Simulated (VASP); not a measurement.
# CdAg (R-3m) in VASP: single point with r2SCAN

Aim: the single point of CdAg with r2SCAN.

Everything below comes from runs of VASP 6.6.1. Logs are shortened: lines on timing, memory, paths and dates and some standing lists are left out, and cuts for length are marked.

## Step 1: The cell of the first run

Symmetry: R-3m, No. 166, trigonal system. The conventional cell has a = 3.021 Å, b = 3.021 Å, c = 14.076 Å, α = 90.00°, β = 90.00°, γ = 120.00°. Within 3.9 Å of Cd (site symmetry -3m) lie 6 Ag at 2.92 Å and 6 Cd at 3.02 Å. Ag (site symmetry -3m) has 6 Cd at 2.92 Å and 6 Ag at 3.02 Å within 3.9 Å.

## Step 2: Single point, r2SCAN (strain along c alone, the other axes held: -1.5 %)

Contents of POSCAR:

```
CdAg
1.0
    3.0211158547      0.0000000000      0.0000000000
   -1.5105579273      2.6163630779      0.0000000000
    0.0000000000      0.0000000000     14.0758220787
Cd Ag
3 3
Direct
    0.6666666667      0.3333333333      0.8333333333
    0.3333333333      0.6666666667      0.1666666667
    0.0000000000      0.0000000000      0.5000000000
    0.0000000000      0.0000000000      0.0000000000
    0.6666666667      0.3333333333      0.3333333333
    0.3333333333      0.6666666667      0.6666666667
```

Contents of INCAR.step1:

```
PREC = Accurate
ENCUT = 520
ISMEAR = 0
SIGMA = 0.1
LREAL = False
LASPH = True
NELM = 80
NBANDS = 44
GGA = PE
ALGO = Normal
EDIFF = 1E-4
LWAVE = True
LCHARG = False
```

Contents of INCAR.step2:

```
PREC = Accurate
ENCUT = 520
EDIFF = 1E-6
ISMEAR = 0
SIGMA = 0.1
LREAL = False
LASPH = True
NELM = 80
ALGO = Normal
ISIF = 2
LWAVE = False
LCHARG = True
METAGGA = R2SCAN
LMIXTAU = True
LELF = True
LVHAR = True
NBANDS = 44
ISTART = 1
```

Contents of KPOINTS:

```
regular mesh
0
Gamma
  15 15 4
```

Potentials or basis: VASP PAW PBE potentials, release 64 (Cd, Ag).

On the command line:

```bash
$ cat potpaw_PBE.64/Cd/POTCAR potpaw_PBE.64/Ag/POTCAR > POTCAR
$ cp INCAR.step1 INCAR
$ mpirun -np 1 vasp_std > vasp.out
$ cp INCAR.step2 INCAR
$ mpirun -np 1 vasp_std > vasp.out
```

OUTCAR:

```text
PREC = Accurate
   ENCUT = 520
   EDIFF = 1E-6
   ISMEAR = 0
   LREAL = False
   LASPH = True
   NELM = 80
   ISIF = 2
   METAGGA = R2SCAN
   ISTART = 1

 ion  position               nearest neighbor table
   1  0.667  0.333  0.833-   6 2.92   6 2.92   6 2.92   4 2.92   4 2.92   4 2.92
   2  0.333  0.667  0.167-   5 2.92   5 2.92   5 2.92   4 2.92   4 2.92   4 2.92
   3  0.000  0.000  0.500-   5 2.92   6 2.92   6 2.92   5 2.92   5 2.92   6 2.92
   4  0.000  0.000  0.000-   1 2.92   2 2.92   2 2.92   1 2.92   1 2.92   2 2.92
   5  0.667  0.333  0.333-   2 2.92   2 2.92   2 2.92   3 2.92   3 2.92   3 2.92
   6  0.333  0.667  0.667-   1 2.92   1 2.92   1 2.92   3 2.92   3 2.92   3 2.92

  LATTYP: Found a hexagonal cell.
 ALAT       =     3.0211158547
 C/A-ratio  =     4.6591467377

  Lattice vectors:

 A1 = (   3.0211158547,   0.0000000000,   0.0000000000)
 A2 = (  -1.5105579273,   2.6163630779,   0.0000000000)
 A3 = (   0.0000000000,   0.0000000000,  14.0758220787)

Analysis of symmetry for initial positions (statically):
=====================================================================
 Subroutine PRICEL returns following result:

  LATTYP: Found a trigonal (rhomboedric) cell.
 ALAT       =     5.0056655713
 COS(alpha) =     0.8178701613

  Lattice vectors:

 A1 = (   1.5105579276,  -0.8721210261,  -4.6919406938)
 A2 = (  -1.5105579280,  -0.8721210256,  -4.6919406910)
 A3 = (   0.0000000003,   1.7442420518,  -4.6919406938)

   3 primitive cells build up your supercell.

 Routine SETGRP: Setting up the symmetry group for a
 hexagonal supercell.

 Subroutine GETGRP returns: Found 12 space group operations
 (whereof 12 operations were pure point group operations)
 out of a pool of 24 trial point group operations.

The static configuration has the point symmetry D_3d.

Analysis of symmetry for dynamics (positions and initial velocities):
=====================================================================
 Subroutine PRICEL returns following result:

  LATTYP: Found a trigonal (rhomboedric) cell.
 ALAT       =     5.0056655713
 COS(alpha) =     0.8178701613

  Lattice vectors:

 A1 = (   1.5105579276,  -0.8721210261,  -4.6919406938)
 A2 = (  -1.5105579280,  -0.8721210256,  -4.6919406910)
 A3 = (   0.0000000003,   1.7442420518,  -4.6919406938)

   3 primitive cells build up your supercell.

 Routine SETGRP: Setting up the symmetry group for a
 hexagonal supercell.

[... 99 lines left out ...]
   LNONCOLLINEAR =      F non collinear calculations
   LSORBIT =      F    spin-orbit coupling
   LASPH  =      T    aspherical Exc in radial PAW
   ENCUT  =  520.0 eV  38.22 Ry    6.18 a.u.   5.62  5.62 26.17*2*pi/ulx,y,z
   NELM   =     80;   NELMIN=  2; NELMDL=  0     # of ELM steps
   EDIFF  = 0.1E-05   stopping-criterion for ELM
   LREAL  =      F    real-space projection
   EDIFFG = 0.1E-04   stopping-criterion for IOM
   NSW    =      0    number of steps for IOM
   IBRION =     -1    ionic relax: 0-MD 1-quasi-New 2-CG
   NFREE  =      0    steps in history (QN), initial steepest desc. (CG)
   ISIF   =      2    stress and relaxation
   ISYM   =      2    0-nonsym 1-usesym 2-fastsym
   POTIM  = 0.5000    time-step for ionic-motion
   TEBEG  =    0.0;   TEEND  =   0.0 temperature during run
   PSTRESS=    0.0 pullay stress
   NELECT =      69.0000    total number of electrons
   NUPDOWN=      -1.0000    fix difference up-down
   EMIN   =  10.00;   EMAX   =-10.00  energy-range for DOS
   EFERMI =   0.00;   METHOD = LEGACY
   ISMEAR =     0;   SIGMA  =   0.10  broadening in eV -4-tet -1-fermi 0-gaus
   EFERMI_NEDOS =   21; number of points for ismear=-14 and -15
   IALGO  =     38    algorithm
   IMIX   =      4    mixing-type and parameters
     AMIX     =   0.40;   BMIX     =  1.00
     AMIX_MAG =   1.60;   BMIX_MAG =  1.00
  volume/ion in A,a.u.               =      18.54       125.14
  Fermi-wavevector in a.u.,A,eV,Ry     =   1.396084  2.638216 26.518433  1.949050
  Thomas-Fermi vector in A             =   2.519473
   LORBIT       =      0    0 simple, 1 ext, 2 COOP (PROOUT), +10 PAW based schemes
   METAGGA = R2SCAN    functional components
   LHFCALC =     F    Hartree Fock is set to
   AEXX    =    0.0000 exact exchange contribution
   IVDW    =     0    specifies the selected vdW correction
   LEPSILON=     F    determine dielectric tensor
   LRPA    =     F    only Hartree local field effects (RPA)
 non-spin polarized calculation
 Gauss-broadening in eV      SIGMA  =   0.10
  energy-cutoff  :      520.00
  volume of cell :      111.26
 maximum number of plane-waves:      3052
 NGX is ok and might be reduce to    24
   NGX = 11   NGY = 11   NGZ = 53

 number of electron      68.9999990 magnetization

 Free energy of the ion-electron system (eV)
  ---------------------------------------------------
  ext. energy  EPLUGINS =         0.00000000
  ---------------------------------------------------
  free energy    TOTEN  =      -124.56130977 eV

  energy without entropy =     -124.55340954  energy(sigma->0) =     -124.55735966

 E-fermi :   5.8193     XC(G=0): -12.6273

 val. band max:        5.7745935115   @ k =   0.2667   0.2000   0.0000
 cond. band min:       5.8383233837   @ k =   0.2000   0.1333   0.5000
 fundamental gap:      0.0637298721
 Fermi energy:         5.8193325206

 k-point     1 :       0.0000    0.0000    0.0000
  band No.  band energies     occupation
      1      -4.3938      2.00000
      2      -4.3591      2.00000
      3      -4.3591      2.00000
      4      -3.9082      2.00000
      5      -3.9082      2.00000
      6      -3.8887      2.00000
[... 1117 lines left out ...]
     43      10.8367      0.00000
     44      12.9660      0.00000

 [... further k-points ...]
[... 5 lines left out ...]
  --------------------------------------------------------------------------------------
  -------------------------------------------------------------------------------------
  Total        0.9567040      0.9567040      2.0708490      0.0000000      0.0000000     -0.0000000
  in kB       13.7768202     13.7768202     29.8208385      0.0000000      0.0000000     -0.0000000
  external PRESSURE =      19.1248263 kB  Pullay stress =       0.0000000 kB

 VOLUME and BASIS-vectors are now :
 -----------------------------------------------------------------------------
  energy-cutoff  :      520.00
  volume of cell :      111.26
      direct lattice vectors                 reciprocal lattice vectors
     3.021115855  0.000000000  0.000000000     0.331003526  0.191104975  0.000000000
    -1.510557927  2.616363078  0.000000000     0.000000000  0.382209950  0.000000000
     0.000000000  0.000000000 14.075822079     0.000000000  0.000000000  0.071043808

 POSITION                                       TOTAL-FORCE (eV/Angst)
 -----------------------------------------------------------------------------------
      1.51056      0.87212     11.72985        -0.000000      0.000000      0.000000
     -0.00000      1.74424      2.34597         0.000000      0.000000      0.000000
      0.00000      0.00000      7.03791        -0.000000      0.000000      0.000000
      0.00000      0.00000      0.00000        -0.000000      0.000000      0.000000
      1.51056      0.87212      4.69194        -0.000000     -0.000000     -0.000000
     -0.00000      1.74424      9.38388         0.000000      0.000000      0.000000
 -----------------------------------------------------------------------------------
    total drift:                                0.000000      0.000000      0.000000

  FREE ENERGIE OF THE ION-ELECTRON SYSTEM (eV)
  ---------------------------------------------------
  free  energy   TOTEN  =      -124.5613097691 eV

  energy  without entropy=     -124.5534095434  energy(sigma->0) =     -124.55735966
```

OUTCAR.step1:

```text
PREC = Accurate
   ENCUT = 520
   ISMEAR = 0
   LREAL = False
   LASPH = True
[... 1379 lines left out ...]
      0.00000      0.00000      7.03791         0.000000      0.000000     -0.000000
      0.00000      0.00000      0.00000        -0.000000      0.000000     -0.000000
      1.51056      0.87212      4.69194         0.000000      0.000000     -0.000000
     -0.00000      1.74424      9.38388        -0.000000      0.000000     -0.000000
 -----------------------------------------------------------------------------------
    total drift:                                0.000000      0.000000      0.000000

  FREE ENERGIE OF THE ION-ELECTRON SYSTEM (eV)
  ---------------------------------------------------
  free  energy   TOTEN  =       -10.5229772623 eV

  energy  without entropy=      -10.5147702253  energy(sigma->0) =      -10.51887374
```

OSZICAR.step1:

```text
N       E                     dE             d eps       ncg     rms          rms(c)
DAV:   1     0.555198320229E+03    0.55520E+03   -0.35898E+04  8808   0.157E+03
DAV:   2     0.602903417781E+01   -0.54917E+03   -0.52627E+03  8952   0.407E+02
DAV:   3    -0.114036836719E+02   -0.17433E+02   -0.17292E+02 10068   0.844E+01
DAV:   4    -0.114912233385E+02   -0.87540E-01   -0.87452E-01  9688   0.544E+00
DAV:   5    -0.114917883653E+02   -0.56503E-03   -0.56502E-03  9540   0.450E-01    0.108E+01
DAV:   6    -0.105961404728E+02    0.89565E+00   -0.29030E+00  9352   0.124E+01    0.753E+00
DAV:   7    -0.105319443352E+02    0.64196E-01   -0.13827E-01  9308   0.308E+00    0.417E+00
DAV:   8    -0.105246489894E+02    0.72953E-02   -0.45712E-02  9564   0.141E+00    0.393E-01
DAV:   9    -0.105230306517E+02    0.16183E-02   -0.45485E-03  9304   0.491E-01    0.213E-01
DAV:  10    -0.105229772623E+02    0.53389E-04   -0.67654E-04  8920   0.144E-01
   1 F= -.10522977E+02 E0= -.10518874E+02  d E =-.820704E-02
```

Run time: 23 min. Hardware: 1 thread of Intel Xeon 6975P-C, shared host; peak memory 0.53 GiB.

What came out:

- Free energy: -124.5613 eV
- Pressure: 1.9 GPa

Stress tensor (GPa, compression positive):
```
1.38 0.00 0.00
0.00 1.38 0.00
0.00 0.00 2.98
```

Caveat: the cell differs from its parent crystal (strain along c alone, the other axes held: -1.5 %); the PAW data sets were made with another functional, which shifts forces and pressure a little.
